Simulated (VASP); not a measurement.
# RbCl: from the relaxed cell to its vibrations, part 2 of 2

What lattice, stiffness and vibrations does RbCl have at one level of theory? The starting structure is a measured crystal structure from the Crystallography Open Database. All runs use LDA.

VASP 6.6.1.

So far. Step 3 (Elastic constants): The elastic tensor has C11 = 54.0, C12 = 5.9, C44 = 4.8 GPa; its Hill averages are a bulk modulus of 21.9 and a shear modulus of 9.8 GPa. Step 4 (Modes of the relaxed cell): The zone-centre modes at 32.486 Å³ an atom are T1u 132.3 cm⁻¹.

### Step 5. Modes at 0.97 of that volume (continued)

Level of this step: LDA; plane waves and PAW (Rb_sv, Cl) (VASP).

Parts of OUTCAR (step 5):

```text
  Total        0.2822270      0.2822270      0.2822270     -0.0000000     -0.0000000      0.0000000
  in kB        7.1749331      7.1749331      7.1749331     -0.0000000     -0.0000000      0.0000000
  external PRESSURE =       7.1749331 kB  Pullay stress =       0.0000000 kB

 POSITION                                       TOTAL-FORCE (eV/Angst)
 -----------------------------------------------------------------------------------
      0.00000      0.00000      0.00000         0.000000      0.000000     -0.000000
      3.15855      3.15855      3.15855         0.000000      0.000000      0.000000
 -----------------------------------------------------------------------------------
    total drift:                                0.000000      0.000000      0.000000

 MACROSCOPIC STATIC DIELECTRIC TENSOR (including local field effects in DFT)
 ------------------------------------------------------
           2.557471     0.000000    -0.000000
           0.000000     2.557471     0.000000
           0.000000     0.000000     2.557471
 ------------------------------------------------------

 MACROSCOPIC STATIC DIELECTRIC TENSOR IONIC CONTRIBUTION
 ------------------------------------------------------
           2.076036    -0.000000     0.000000
          -0.000000     2.076036    -0.000000
           0.000000    -0.000000     2.076036
 ------------------------------------------------------

[... 1 part as in an earlier step ...]

[... 1 further part left out ...]
```

The zone-centre modes at 31.511 Å³ an atom are T1u 141.6 cm⁻¹.

### Step 6. Modes at 1.03 of that volume

Shape and positions were first relaxed at this volume, in a run that isn't shown.

INCAR

```
SYSTEM = RbCl
PREC = Accurate
ENCUT = 500
EDIFF = 1E-08
NELM = 100
ISMEAR = 0
SIGMA = 0.03
LREAL = .FALSE.
ALGO = Normal
GGA = CA
NBANDS = 14
LORBIT = 11
LWAVE = .FALSE.
LCHARG = .FALSE.
KPAR = 4
IBRION = 8
LEPSILON = .TRUE.
LPEAD = .TRUE.
ISIF = 2
```

POSCAR

```
RbCl
1.0
    0.0000000000      3.2223714917      3.2223714917
    3.2223714917      0.0000000000      3.2223714917
    3.2223714917      3.2223714917      0.0000000000
Rb Cl
1 1
Direct
    0.0000000000      0.0000000000      0.0000000000
    0.5000000000      0.5000000000      0.5000000000
```

KPOINTS

```
Automatic mesh
0
Gamma
12 12 12
0 0 0
```

The projector-augmented-wave data sets are Rb_sv and Cl (LDA family, release 64).

The run is started by

```console
$ mpirun -np 4 vasp_std
```

The log of the run:

```text
[... set-up lines as in an earlier step ...]
 entering main loop
       N       E                     dE             d eps       ncg     rms          rms(c)
DAV:   1     0.790012631648E+02    0.79001E+02   -0.68841E+03  2016   0.975E+02
DAV:   2    -0.253157379407E+01   -0.81533E+02   -0.75182E+02  2920   0.177E+02
DAV:   3    -0.748299052460E+01   -0.49514E+01   -0.49273E+01  2682   0.448E+01
DAV:   4    -0.761152693633E+01   -0.12854E+00   -0.12851E+00  2946   0.702E+00
[...]
DAV:  12    -0.726414671242E+01   -0.73362E-06   -0.20699E-06  2220   0.903E-03    0.208E-03
DAV:  13    -0.726414666291E+01    0.49508E-07   -0.12721E-07  2630   0.237E-03    0.783E-04
DAV:  14    -0.726414665563E+01    0.72773E-08   -0.32130E-08  2364   0.116E-03
   1 F= -.72641467E+01 E0= -.72641467E+01  d E =-.426410E-17
 Linear response reoptimize wavefunctions to high precision
DAV:   1    -0.726414665569E+01   -0.56616E-10   -0.40566E-09  2540   0.408E-04
DAV:   2    -0.726414665571E+01   -0.25466E-10   -0.12817E-10  1278   0.767E-05
 Linear response to external field (no local field effect), progress :
[...]
RMM:  14    -0.230466048946E+00   -0.10042E-08   -0.72596E-10  9259   0.334E-06    0.140E-06
 first order change of Fermi-energy   0.43864E-04
 force on displaced ion       1 direction 1 :  -1.401   0.000   0.000
 Born effective charge ion    1 direction 1 :   1.158   0.000   0.000
 Linear response progress:
  Degree of freedom:   2/  2
       N       E                     dE             d eps       ncg     rms          rms(c)
RMM:   1    -0.197418482145E+00   -0.19742E+00   -0.15968E-02  9954   0.220E+00
RMM:   2    -0.194469872583E+00    0.29486E-02   -0.54501E-03  7558   0.383E-01    0.604E-02
RMM:   3    -0.195005583810E+00   -0.53571E-03   -0.25112E-04  8032   0.769E-02    0.265E-02
RMM:   4    -0.195523656071E+00   -0.51807E-03   -0.10848E-04  8211   0.401E-02    0.116E-02
[...]
RMM:  12    -0.195521916910E+00    0.17000E-07    0.36672E-07 11053   0.160E-05    0.151E-06
RMM:  13    -0.195521891854E+00    0.25055E-07   -0.25182E-07 10827   0.733E-06    0.167E-06
RMM:  14    -0.195521892188E+00   -0.33339E-09   -0.39462E-08  9330   0.395E-06    0.103E-06
 first order change of Fermi-energy  -0.14909E-03
 force on displaced ion       2 direction 1 :  -1.403   0.000   0.000
 Born effective charge ion    2 direction 1 :  -1.158   0.000   0.000
 Born effective charges drift removed
 Linear response finished
```

The job ended after 4.9 min (4 MPI ranks of Intel Xeon Platinum 8488C (Sapphire Rapids), shared host; peak memory 2.7 GiB).

From OUTCAR (step 6):

```text
  Total       -0.2527060     -0.2527060     -0.2527060      0.0000000      0.0000000      0.0000000
  in kB       -6.0501934     -6.0501934     -6.0501934      0.0000000      0.0000000      0.0000000
  external PRESSURE =      -6.0501934 kB  Pullay stress =       0.0000000 kB

 POSITION                                       TOTAL-FORCE (eV/Angst)
 -----------------------------------------------------------------------------------
      0.00000      0.00000      0.00000        -0.000000     -0.000000     -0.000000
      3.22237      3.22237      3.22237         0.000000      0.000000      0.000000
 -----------------------------------------------------------------------------------
    total drift:                                0.000000      0.000000      0.000000

 MACROSCOPIC STATIC DIELECTRIC TENSOR (including local field effects in DFT)
 ------------------------------------------------------
           2.482333    -0.000000    -0.000000
           0.000000     2.482333     0.000000
          -0.000000    -0.000000     2.482333
 ------------------------------------------------------

 MACROSCOPIC STATIC DIELECTRIC TENSOR IONIC CONTRIBUTION
 ------------------------------------------------------
           2.586819     0.000000     0.000000
           0.000000     2.586819     0.000000
           0.000000     0.000000     2.586819
 ------------------------------------------------------

[... 1 part as in an earlier step ...]

[... 1 further part left out ...]
```

The zone-centre modes at 33.460 Å³ an atom are T1u 123.4 cm⁻¹.

### Step 7. The runs compared

| run | volume (Å³/atom) | T1u | core minutes |
| --- | --- | --- | --- |
| relaxation | 32.486 | - | 0.347 |
| elastic constants | 32.486 | - | 24.5 |
| modes of the relaxed cell | 32.486 | 132.3 | 20.4 |
| modes at 0.97 of that volume | 31.511 | 141.6 | 19.0 |
| modes at 1.03 of that volume | 33.46 | 123.4 | 19.7 |

Modes are in cm⁻¹, degenerate ones as one, matched by symmetry and order. A number in brackets counts the listed modes of one symmetry from the lowest. The symmetry labels come from an automatic analysis and can be wrong where levels nearly coincide. Core minutes are wall time times ranks of the run shown, on a shared host.

### Step 8. Outcome

- relaxed volume: 32.49 Å³/atom
- bulk modulus from two volumes: 22.1 GPa
- Hill shear modulus: 9.78 GPa
- mode T1u: 132.3 cm⁻¹
- Grüneisen parameter of T1u: 2.29

What this shows: At the LDA level RbCl relaxes to 32.49 Å³ an atom. The bulk modulus is 22.1 GPa from the pressures at two volumes and 21.9 GPa as the Hill average of the elastic tensor, so the two routes agree. The mode Grüneisen parameters, from the cells at 0.97 and 1.03 of the volume, come to 2.29 (T1u). The dielectric constants and Born charges in the logs aren't compared here; at a small gap they can be far off, and in a run without a gap they mean nothing. The frequencies are harmonic, and the splitting of polar modes by their long-range field is left out. All values are for a static lattice. Further runs on this material are not shown.

[Lines on the potential files, build, host, timing and source positions are cut from VASP's logs without a mark.]

[Logs are printed without paths, hosts, clocks, repeated set-up lines and the standing remarks that a program may print on its own settings, such as how far it seeks lower states.]

[Hosts, paths, dates, database ids (printed as entryN), source tags and the programs' standing remarks are cut or masked in the printed files.]
